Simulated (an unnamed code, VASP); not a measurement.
**FeSi2 (Linzhiite): VASP beside the unnamed code**

Aim: how closely do two programs agree when they are given the same cell, functional and k mesh? The structure shown is the start of the unnamed-code relaxation below; VASP solves that cell, so the two are compared at the walk's first step.

Program: the unnamed code. Level of theory: plane waves, with VASP 6.6.1 beside it; PBEsol. Results are calculated unless marked as measured.

### 1. The structure

Symmetry: P4/mmm, No. 123, tetragonal system. Conventional cell: a = 2.574 Å, b = 2.574 Å, c = 4.968 Å, α = 90.00°, β = 90.00°, γ = 90.00°. Nearest to Si lie 1 Si at 2.24 Å and 4 Fe at 2.27 Å. Fe has 8 Si at 2.27 Å nearest. Farther neighbours are not listed.

### 2. The unnamed code: relaxation, PBEsol

The unnamed code runs on its PAW soft_1 files.

The two programs are compared at the cell with which this relaxation starts, whose forces are those of its first step.

The input, input.yaml:

```yaml
crystal:
  lattice:
    - [2.57367379, 0.0, 0.0]
    - [0.0, 2.57367379, 0.0]
    - [0.0, 0.0, 4.9683501964]
  atoms:
    - { symbol: Si, position: [0.5, 0.5, 0.2743977963] }
    - { symbol: Si, position: [0.5, 0.5, 0.7256022037] }
    - { symbol: Fe, position: [0.0, 0.0, 0.0] }
kpoints:
  mp_grid: { grid: [16, 16, 8] }
hamiltonian:
  xc: pbesol
  pseudopotentials: { kind: paw, paw: { folder: soft_1 }, xc_functional: pbe }
scf:
  occupations: { method: methfessel_paxton, width: 0.2 }
output:
  forces: true
  stress: true
  eigenvalues: true
relax:
  adjacent_minimum: "off"
  f_tol: 0.001
  max_steps: 60
  cell: { stress_tol: 0.01, fix: [volume] }
```

Launch:

```bash
$ dft run input.yaml --threads 4 --pin off --max-ram 10240MiB --backend cpu --events-out ev --progress --plain --runs-dir out
```

Numbers of over 12 decimals in the logs are rounded to 6 here.

The program printed:

```text
Engine: dft, x86_64-unknown-linux-gnu
Pseudopotentials: kind: paw
Pseudopotential: Si, paw, valence charge 4, recommended cutoff 420 eV (normal), soft_1/Si.paw
Pseudopotential: Fe, paw, valence charge 16, recommended cutoff 420 eV (normal), soft_1/Fe.paw
Functional definition: PBEsol
  exchange = pbesol_x
  correlation = pbesol_c
Crystal: 3 atoms, lattice volume = 32.909 Å³
Basis set: ecut = 420 eV, 661 PW (Γ), exchange–correlation on 36×36×72 points (8 copies of the dense FFT grid, shifted against one another)
Bands: 16, of which v1, the nominal top of the filled ones, is band 12 counted from 1 (11 counted from 0)
Symmetry: 16 space group operations
Space group: P4/mmm (ITA 123), of the structure as read, at distance tolerance 3.2e-5 Å
k-points: 225 of 2048
Non-local potential: Si, projectors of the file, l = 0: 2, l = 1: 2, l = 2: 1
Non-local potential: Fe, projectors of the file, l = 0: 3, l = 1: 2, l = 2: 3, l = 3: 1
PAW form: soft (Blöchl's): semilocal exchange-correlation on the pseudo side does not see the compensation charge
PAW frozen core: Si, regenerated for the run's functional, and the local potential with it (the file was generated under x = pbe(κ = 0.804, μ = 0.219515), c = pbe(β = 0.066725))
PAW frozen core: Fe, regenerated for the run's functional, and the local potential with it (the file was generated under x = pbe(κ = 0.804, μ = 0.219515), c = pbe(β = 0.066725))
PAW one-centre angular grid: Si, 110 points (default); XC on 64 Gauss nodes
PAW one-centre angular grid: Fe, 590 points (default); XC on 64 Gauss nodes
Initial density: superposition of atomic densities (chi_scale 0.1, normalization cell, long waves kept (reshape's long-wave potential 0.00 eV rms))
Initial wavefunctions: pseudopotential atomic-orbital guess
Functional: x = pbesol(κ = 0.804, μ = 0.123457), c = pbesol(β = 0.046)
SCF iter   1: F=—  HF=-5694.746813 eV  |F-HF|=—  |Δ(HF+E_count)|=         —  Δρ=1.17e-1  dr2=1.05e1  ethr=3.10e-3  ⟨swp⟩=5.1  Hψ=19254  notcnv=0
preconditioner: auto → none  [metal: Δε(μ)=0.008 eV  Ē_g=8.823 eV  σ=0.200 eV  W_gap=0.03  n_scr=8 (ndim 8)  ℏωp=25.9 eV  f_vac=0.000  D(μ)=1.19/eV (n_scr^D=8)  sad-step TF]
SCF iter   2: F=—  HF=-5694.479416 eV  |F-HF|=—  |Δ(HF+E_count)|=   2.67e-1  S|Δr|=    0.00e0  Δρ=1.37e-1  dr2=1.11e1  ethr=3.10e-3  ⟨swp⟩=2.0  Hψ=6213  notcnv=0
SCF iter   3: F=—  HF=-5693.247912 eV  |F-HF|=—  |Δ(HF+E_count)|=    1.23e0  S|Δr|=    0.00e0  Δρ=5.34e-2  dr2=9.21e-1  ethr=3.10e-3  ⟨swp⟩=3.1  Hψ=6904  notcnv=0
SCF iter   4: F=—  HF=-5693.123539 eV  |F-HF|=—  |Δ(HF+E_count)|=   1.24e-1  S|Δr|=    0.00e0  Δρ=1.24e-2  dr2=8.57e-2  ethr=3.10e-3  ⟨swp⟩=2.4  Hψ=7074  notcnv=0
SCF iter   5: F=—  HF=-5693.093482 eV  |F-HF|=—  |Δ(HF+E_count)|=   3.01e-2  S|Δr|=    0.00e0  Δρ=3.24e-3  dr2=2.02e-3  ethr=3.57e-4  ⟨swp⟩=2.0  Hψ=5951  notcnv=0
SCF iter   6: F=—  HF=-5693.093465 eV  |F-HF|=—  |Δ(HF+E_count)|=   1.71e-5  S|Δr|=    0.00e0  Δρ=5.29e-4  dr2=2.88e-5  ethr=8.40e-6  ⟨swp⟩=2.3  Hψ=5293  notcnv=0
SCF iter   7: F=—  HF=-5693.093399 eV  |F-HF|=—  |Δ(HF+E_count)|=   6.60e-5  S|Δr|=    0.00e0  Δρ=6.56e-5  dr2=1.58e-6  ethr=1.20e-7  ⟨swp⟩=2.1  Hψ=6163  notcnv=0
SCF iter   8: F=-5693.093399 eV  HF=-5693.093399 eV  |F-HF|=3.03e-8  |Δ(HF+E_count)|=   7.59e-8  S|Δr|=    0.00e0  Δρ=1.15e-5  dr2=3.16e-8  ethr=4.17e-10  ⟨swp⟩=4.3  Hψ=17089  notcnv=0
SCF 1 converged in 8 iterations: F = -5693.093399 eV  dr2 = 3.16e-8
  greatest PAW one-centre occupation: 1.000 electrons in one spin orbital (limit 2), on the Fe atom at site 2 (counted from 0), in its partial waves of l = 1
relax step   1: F+E_penalty+E_count = -5693.09339883 eV  Δ(F+E_penalty+E_count) = +0.000e0 eV  max|allowed force component| = 1.014e-1 eV/Å  Δτ_max = 0.0000 Å  P = +26.243 GPa  Ω = 32.909 Å³  fix = [volume]  reactions: volume +26.243 GPa  (8 SCF iters, dr2 threshold 1.00e-7 eV, accepted)
[...]
relax step   2: F+E_penalty+E_count = -5693.09386439 eV  Δ(F+E_penalty+E_count) = -4.656e-4 eV  max|allowed force component| = 2.645e-2 eV/Å  Δτ_max = 0.0022 Å  P = +26.073 GPa  Ω = 32.909 Å³  energy of the carried Pulay correction = +4.492e-18 eV  fix = [volume]  reactions: volume +26.073 GPa  (4 SCF iters, dr2 threshold 3.00e-7 eV, accepted)
[...]
relax step   3: F+E_penalty+E_count = -5693.09389158 eV  Δ(F+E_penalty+E_count) = -2.720e-5 eV  max|allowed force component| = 2.039e-4 eV/Å  Δτ_max = 0.0007 Å  P = +26.024 GPa  Ω = 32.909 Å³  energy of the carried Pulay correction = -6.738e-18 eV  fix = [volume]  reactions: volume +26.024 GPa  (3 SCF iters, dr2 threshold 4.37e-8 eV, accepted)
[...]
relax step   4: F+E_penalty+E_count = -5693.09389141 eV  Δ(F+E_penalty+E_count) = +1.733e-7 eV  max|allowed force component| = 9.585e-5 eV/Å  Δτ_max = 0.0000 Å  P = +26.024 GPa  Ω = 32.909 Å³  fix = [volume]  reactions: volume +26.024 GPa  stress off target by 2.61e-3 GPa on what of the cell is left free  SCF on the basis re-selected at this cell (its energy is not comparable with the rows above)  (6 SCF iters)
basis re-selected at this cell: Δ(F+E_penalty+E_count) = +1.733e-7 eV, ΔP = +0.000 GPa vs the last step (what re-selecting the basis moved, of the pressure what is left beyond the Pulay correction that the steps carried, after the strain that the cell walked since its last selection, with what the two solves' SCF thresholds leave and, on support functions, any second-order correction that the steps lacked; it is no m [...]
SCF converged after 6 iterations
Stability not checked: this state was not tested for a lower state beside it, because cold or Methfessel-Paxton smearing, or corrected tetrahedra, fill the levels in a way that the test cannot read (fill_not_monotonic; see scf.lower_state_search)
Free energy (F): -5693.093891 eV
Harris-Foulkes:  -5693.093891 eV  (|F-HF|=2.73e-12)
Internal energy: -5693.094325 eV  (E = F + TS)
E sigma→0 (E₀):  -5693.094000 eV
Entropy (-TS):   0.000434 eV (0.145 meV/atom)
Fermi energy:    16.272548 eV
Step filling:    the computed levels leave a gap of 0.0053 eV = 0.0 smearing widths at the electron count; against every level under it full and every level over it empty, smearing changes F+E_penalty+E_count by -0.272 meV and its σ→0 estimate by -0.380 meV
--- Per-component energies (eV) ---
  E_band       = -182.837543
  E_kinetic    = 436.102890
  E_local      = -3469.339623  (includes V_loc(G=0)·N_el)
  E_nonlocal   = 336.227521
  E_hartree    = 1547.329857
  E_xc         = -231.245500
  E_vxc        = -249.901565  (∫ρ·V_xc dr)
  E_paw        = -2347.710332  (= ΣΔE_a)
  E_vpaw       = -330.585618  (= ΣTr[D̂ρ^β])
  E_aug_tail   = -0.000862  (compensation charges beyond the density's cutoff)
  E_ewald      = -1964.700600
  E_core_change = 0.242323  (= ΣΔE_core)
  E_smearing   = 0.000434  (= −TS)
  E_closure    = -0.000000  (closes the sum)
  Σ components = -5693.093891   (vs F -5693.093891, Δ=0.00e0)
--- Forces (eV/Å), atoms counted from 1 ---
  atom   1  Si     0.00000000     0.00000000     0.00009585
  atom   2  Si     0.00000000     0.00000000    -0.00009585
  atom   3  Fe     0.00000000     0.00000000     0.00000000
  max |Σ_I F_I| component: 1.97e-31 eV/Å
--- Stress (GPa, compression-positive) ---
       26.022304      -0.000000       0.000000
       -0.000000      26.022304       0.000000
        0.000000       0.000000      26.026223
  P = ⅓ Tr σ = 26.0236 GPa (260.236 kbar)
--- Band table (eV; the first three rows and the last of 225) ---
  k-point 0: bands = [... 8 lower, 14.2161, 14.6273, 14.6273, 15.7197, 21.6122, 21.6122, 23.0297, 23.5518]
  k-point 1: bands = [... 8 lower, 14.1732, 14.6207, 14.6207, 15.7197, 21.7221, 21.7221, 22.0412, 23.3057]
  k-point 2: bands = [... 8 lower, 14.0232, 14.6049, 14.6049, 15.7199, 20.6218, 22.0421, 22.0421, 22.9321]
  k-point 224: bands = [... 8 lower, 12.8994, 12.8994, 14.1306, 16.4371, 16.4371, 16.6572, 16.9954, 20.1853]
--- Relaxed structure (3 steps of the walk, 3 accepted, 1 SCFs on fresh bases) ---
  F+E_penalty+E_count = -5693.09389141 eV   max|allowed force component| = 9.585e-5 eV/Å   (the final SCF, on the basis selected at the relaxed cell)
  cell:  # Å, volume = 32.9093 Å³
    - [2.571134, 0, 0.0]
    - [0, 2.571134, 0.0]
    - [0.0, 0.0, 4.978170]
  atoms:
    - { symbol: Si, position: [0.5, 0.5, 0.274991] }
    - { symbol: Si, position: [0.5, 0.5, 0.725009] }
    - { symbol: Fe, position: [0, 0, 0.0] }
```

Elapsed: 4.6 s, on 4 threads of Intel Xeon Platinum 8581C at 2.10GHz (Emerald Rapids), shared host; peak memory 0.5 GiB.

### 3. VASP: single point, PBEsol, start cell, pair 1

The same cell, functional, mesh and smearing now go to VASP, with its own data sets.

Lines of VASP's logs that name or quote its potential files are left out.

The input, INCAR:

```
SYSTEM = FeSi2
PREC = Accurate
ENCUT = 520
EDIFF = 1E-06
NELM = 120
ISMEAR = 1
SIGMA = 0.2
LREAL = .FALSE.
ALGO = Normal
GGA = PS
NBANDS = 14
LASPH = .TRUE.
LORBIT = 11
LWAVE = .FALSE.
LCHARG = .FALSE.
ISIF = 2
GGA_COMPAT = .FALSE.
KPAR = 2
```

The input, POSCAR:

```
FeSi2
1.0
    2.5736740000      0.0000000000      0.0000000000
    0.0000000000      2.5736740000      0.0000000000
    0.0000000000      0.0000000000      4.9683500000
Si Fe
2 1
Direct
    0.5000000000      0.5000000000      0.2743977377
    0.5000000000      0.5000000000      0.7256022623
    0.0000000000      0.0000000000      0.0000000000
```

The input, KPOINTS:

```
Automatic mesh
0
Gamma
16 16 8
0 0 0
```

Potentials, in the order of the species: Si and Fe (PBE family, release 64).

Launch:

```bash
$ mpirun -np 2 vasp_std
```

The program printed:

```text
[banner, memory and clock lines left out]
running    2 mpi-ranks, on    1 nodes
 distrk:  each k-point on    1 cores,    2 groups
 distr:  one band on    1 cores,    1 groups

 POSCAR found type information on POSCAR SiFe
 POSCAR found :  2 types and       3 ions
|                                                                             |
|               ----> ADVICE to this user running VASP <----                  |
|                                                                             |
|     You enforced a specific xc type in the INCAR file but a different       |
|     [... a line on the potential file left out ...]
|     I HOPE YOU KNOW WHAT YOU ARE DOING!                                     |
|                                                                             |

 LDA part: xc-table for (Slater+PW92), standard interpolation
 POSCAR, INCAR and KPOINTS ok, starting setup
 FFT: planning ... GRIDC
 FFT: planning ... GRID_SOFT
 FFT: planning ... GRID
 WAVECAR not read
 entering main loop
       N       E                     dE             d eps       ncg     rms          rms(c)
DAV:   1     0.631403766188E+02    0.63140E+02   -0.72380E+03  6404   0.119E+03
DAV:   2    -0.196274807721E+02   -0.82768E+02   -0.73397E+02  6462   0.223E+02
DAV:   3    -0.233187081641E+02   -0.36912E+01   -0.35712E+01  8542   0.528E+01
DAV:   4    -0.233977031856E+02   -0.78995E-01   -0.78896E-01  7124   0.732E+00
DAV:   5    -0.233997380676E+02   -0.20349E-02   -0.20345E-02  8618   0.123E+00    0.202E+01
DAV:   6    -0.248819625168E+02   -0.14822E+01   -0.15775E+01  8032   0.952E+01    0.152E+01
DAV:   7    -0.219760801471E+02    0.29059E+01   -0.12398E+01  8556   0.872E+01    0.717E+00
DAV:   8    -0.216951973748E+02    0.28088E+00   -0.57045E-01  8756   0.135E+01    0.174E+00
DAV:   9    -0.216689509307E+02    0.26246E-01   -0.64771E-02  9380   0.505E+00    0.654E-01
DAV:  10    -0.216673333875E+02    0.16175E-02   -0.42059E-03  7784   0.551E-01    0.107E-01
DAV:  11    -0.216672994938E+02    0.33894E-04   -0.25671E-04  7762   0.158E-01    0.602E-02
DAV:  12    -0.216672937289E+02    0.57649E-05   -0.28991E-05  8250   0.692E-02    0.352E-02
DAV:  13    -0.216672924427E+02    0.12862E-05   -0.74878E-06  7924   0.311E-02    0.116E-02
DAV:  14    -0.216672919446E+02    0.49810E-06   -0.61060E-07  4908   0.177E-02
   1 F= -.21667292E+02 E0= -.21667523E+02  d E =0.693302E-03
```

Parts of OUTCAR (step 3):

```text
ion  position               nearest neighbor table
   1  0.500  0.500  0.274-   2 2.24   3 2.27   3 2.27   3 2.27   3 2.27   2 2.73
   2  0.500  0.500  0.726-   1 2.24   3 2.27   3 2.27   3 2.27   3 2.27   1 2.73
   3  0.000  0.000  0.000-   1 2.27   2 2.27   1 2.27   2 2.27   1 2.27   2 2.27   1 2.27   2 2.27

  LATTYP: Found a simple tetragonal cell.
 ALAT       =     2.5736740000
 C/A-ratio  =     1.9304503989

 Subroutine GETGRP returns: Found 16 space group operations
 (whereof 16 operations were pure point group operations)

The static configuration has the point symmetry D_4h.

 Found    225 irreducible k-points:

   k-points           NKPTS =    225   k-points in BZ     NKDIM =    225   number of bands    NBANDS=     14

   dimension x,y,z NGX =    20 NGY =   20 NGZ =   40
   dimension x,y,z NGXF=    40 NGYF=   40 NGZF=   80

   ENCUT  =  520.0 eV  38.22 Ry    6.18 a.u.   4.79  4.79  9.24*2*pi/ulx,y,z

   NELECT =      16.0000    total number of electrons

 k-points in reciprocal lattice and weights: Automatic mesh
   0.00000000  0.00000000  0.00000000       0.000
   0.06250000  0.00000000  0.00000000       0.002
   0.12500000  0.00000000  0.00000000       0.002
   0.18750000  0.00000000  0.00000000       0.002
   0.25000000  0.00000000  0.00000000       0.002
   0.31250000  0.00000000  0.00000000       0.002
   0.37500000  0.00000000  0.00000000       0.002
   0.43750000  0.00000000  0.00000000       0.002
   0.50000000  0.00000000  0.00000000       0.001
[...]
0.50000000  0.43750000  0.50000000       0.002
   0.50000000  0.50000000  0.50000000       0.000

 average (electrostatic) potential at core
       1 -78.0350       2 -78.0350       3 -37.8580

 E-fermi :  11.4698

 k-point     1 :       0.0000    0.0000    0.0000
  band No.  band energies     occupation
    ...
      4       7.3424      2.00000
      5       9.4416      2.00000
      6       9.8156      2.00000
      7       9.8156      2.00000
      8      10.8857      2.00029
      9      16.8070      0.00000
     10      16.8070      0.00000
     11      18.3571      0.00000
     12      18.7570      0.00000
     13      19.7687      0.00000
    ...

 k-point     2 :       0.0625    0.0000    0.0000
  band No.  band energies     occupation
    ...
      4       7.3484      2.00000
      5       9.4434      2.00000
      6       9.7290      2.00000
      7       9.8320      2.00000
      8      10.8026      2.00003
      9      15.7007      0.00000
     10      16.9261      0.00000
     11      18.4633      0.00000
     12      19.2479      0.00000
     13      19.2995      0.00000
    ...

 k-point     3 :       0.1250    0.0000    0.0000
  band No.  band energies     occupation
    ...
      4       7.3392      2.00000
      5       9.4278      2.00000
      6       9.4853      2.00000
      7       9.8789      2.00000
      8      10.5791      2.00000
      9      14.0689     -0.00000
     10      17.2635      0.00000
     11      18.1410      0.00000
     12      18.8020      0.00000
     13      19.4111      0.00000
    ...

  Total        5.4828959      5.4828959      5.6801330      0.0000000      0.0000000      0.0000000
  in kB      266.9324261    266.9324261    276.5348292      0.0000000      0.0000000      0.0000000
  external PRESSURE =     270.1332271 kB  Pullay stress =       0.0000000 kB

  energy-cutoff  :      520.00
  volume of cell :       32.91
      direct lattice vectors                 reciprocal lattice vectors
     2.573674000  0.000000000  0.000000000     0.388549599  0.000000000  0.000000000
     0.000000000  2.573674000  0.000000000     0.000000000  0.388549599  0.000000000
     0.000000000  0.000000000  4.968350000     0.000000000  0.000000000  0.201274065

 POSITION                                       TOTAL-FORCE (eV/Angst)
 -----------------------------------------------------------------------------------
      1.28684      1.28684      1.36330        -0.000000      0.000000      0.138082
      1.28684      1.28684      3.60505         0.000000      0.000000     -0.138082
      0.00000      0.00000      0.00000         0.000000      0.000000      0.000000
 -----------------------------------------------------------------------------------
    total drift:                                0.000000      0.000000      0.000000

  FREE ENERGIE OF THE ION-ELECTRON SYSTEM (eV)
  ---------------------------------------------------
  free  energy   TOTEN  =       -21.6672919446 eV

  energy  without entropy=      -21.6679852467  energy(sigma->0) =      -21.66752305

 total charge
# of ion       s       p       d       tot
------------------------------------------
    1        0.740   0.975   0.000   1.716
    2        0.740   0.975   0.000   1.716
    3        0.524   0.836   6.864   8.223
--------------------------------------------------
tot          2.004   2.787   6.864  11.655

[... 3 further parts left out ...]
```

This run has no spin polarisation, so a moment on Fe, if there is one, isn't seen.

### 4. Side by side

Known differences besides the potentials themselves: the data sets hold 24 valence electrons in the unnamed code (on its PAW soft_1 files) and 16 in VASP; the cutoff is 420 eV in the unnamed code and 520 eV in VASP; the unnamed code makes its cores anew for this functional, VASP keeps those of its PBE data sets. Total energies have different zeros and are not compared.

Forces (eV/Å; atoms numbered as in POSCAR):

```tsv
atom	unnamed code x, y, z	VASP x, y, z
Si1	0.000, 0.000, 0.101	0.000, 0.000, 0.138
Si2	0.000, 0.000, -0.101	0.000, 0.000, -0.138
Fe3	0.000, 0.000, 0.000	0.000, 0.000, 0.000
```

The forces differ by 17 meV/Å r.m.s., which is 26.6 % of the r.m.s. force of 0.065 eV/Å (both taken over all components).

### 5. Other set-ups

Further runs change the set-up of one program: the unnamed code's method, potentials or start, or VASP's data sets, cutoff or form of LDA. The table gives that difference for each run.

```tsv
run	r.m.s. force difference (meV/Å)
as above	17
VASP with the data sets Si and Fe_sv	11
```

### 6. The unnamed code: relaxation, PBEsol

The two programs are compared at the cell with which this relaxation starts, whose forces are those of its first step. The cell compared in this pair holds 33.64 Å³, against 32.91 Å³ for the pair before.

The structure compared here is the start of the unnamed-code relaxation; VASP solves that cell, so the two are compared at the walk's first step.

input.yaml, the sections that differ from step 2:

```yaml
crystal:
  lattice:
    - [2.5951080898, 0.0, 0.0]
    - [0.0, 2.5951080898, 0.0]
    - [0.0, 0.0, 4.9952084274]
  atoms:
    - { symbol: Si, position: [0.5, 0.5, 0.2738029281] }
    - { symbol: Si, position: [0.5, 0.5, 0.7261970719] }
    - { symbol: Fe, position: [0.0, 0.0, 0.0] }
# kpoints, hamiltonian, scf, output, relax: as in step 2
```

Launch:

```bash
$ dft run input.yaml --threads 4 --pin off --max-ram 10240MiB --backend cpu --events-out ev --progress --plain --runs-dir out
```

The program printed:

```text
[...]
Crystal: 3 atoms, lattice volume = 33.641 Å³
Basis set: ecut = 420 eV, 669 PW (Γ), exchange–correlation on 36×36×72 points (8 copies of the dense FFT grid, shifted against one another)
Bands: 16, of which v1, the nominal top of the filled ones, is band 12 counted from 1 (11 counted from 0)
Symmetry: 16 space group operations
[...]
k-points: 225 of 2048
[...]
k-point 224: bands = [... 8 lower, 12.5018, 12.5018, 13.7925, 16.0738, 16.0738, 16.2051, 16.6714, 19.5609]
--- Relaxed structure (3 steps of the walk, 3 accepted, 1 SCFs on fresh bases) ---
[...]
cell:  # Å, volume = 33.6407 Å³
    - [2.592599, 0, 0.0]
    - [0, 2.592599, 0.0]
    - [0.0, 0.0, 5.004883]
  atoms:
    - { symbol: Si, position: [0.500000, 0.500000, 0.274398] }
    - { symbol: Si, position: [0.500000, 0.500000, 0.725602] }
    - { symbol: Fe, position: [0, 0, 0.0] }
[key lines of the parts left out:]
SCF converged after 6 iterations
Free energy (F): -5693.197808 eV
Fermi energy:    15.869241 eV
P = ⅓ Tr σ = 19.6273 GPa (196.273 kbar)
```

It took 4.7 s on 4 threads of Intel Xeon Platinum 8581C at 2.10GHz (Emerald Rapids), shared host; peak memory 0.49 GiB.

(Continued in part 2 of 2.)

[Lines on the potential files, build, host, timing and source positions are cut from VASP's logs without a mark.]

[Logs are printed without paths, hosts, clocks, repeated set-up lines and the standing remarks that a program may print on its own settings, such as how far it seeks lower states.]

[Hosts, paths, dates, database ids (printed as entryN), source tags and the programs' standing remarks are cut or masked in the printed files.]

[VASP runs that did not converge can be left out without a line of their own.]
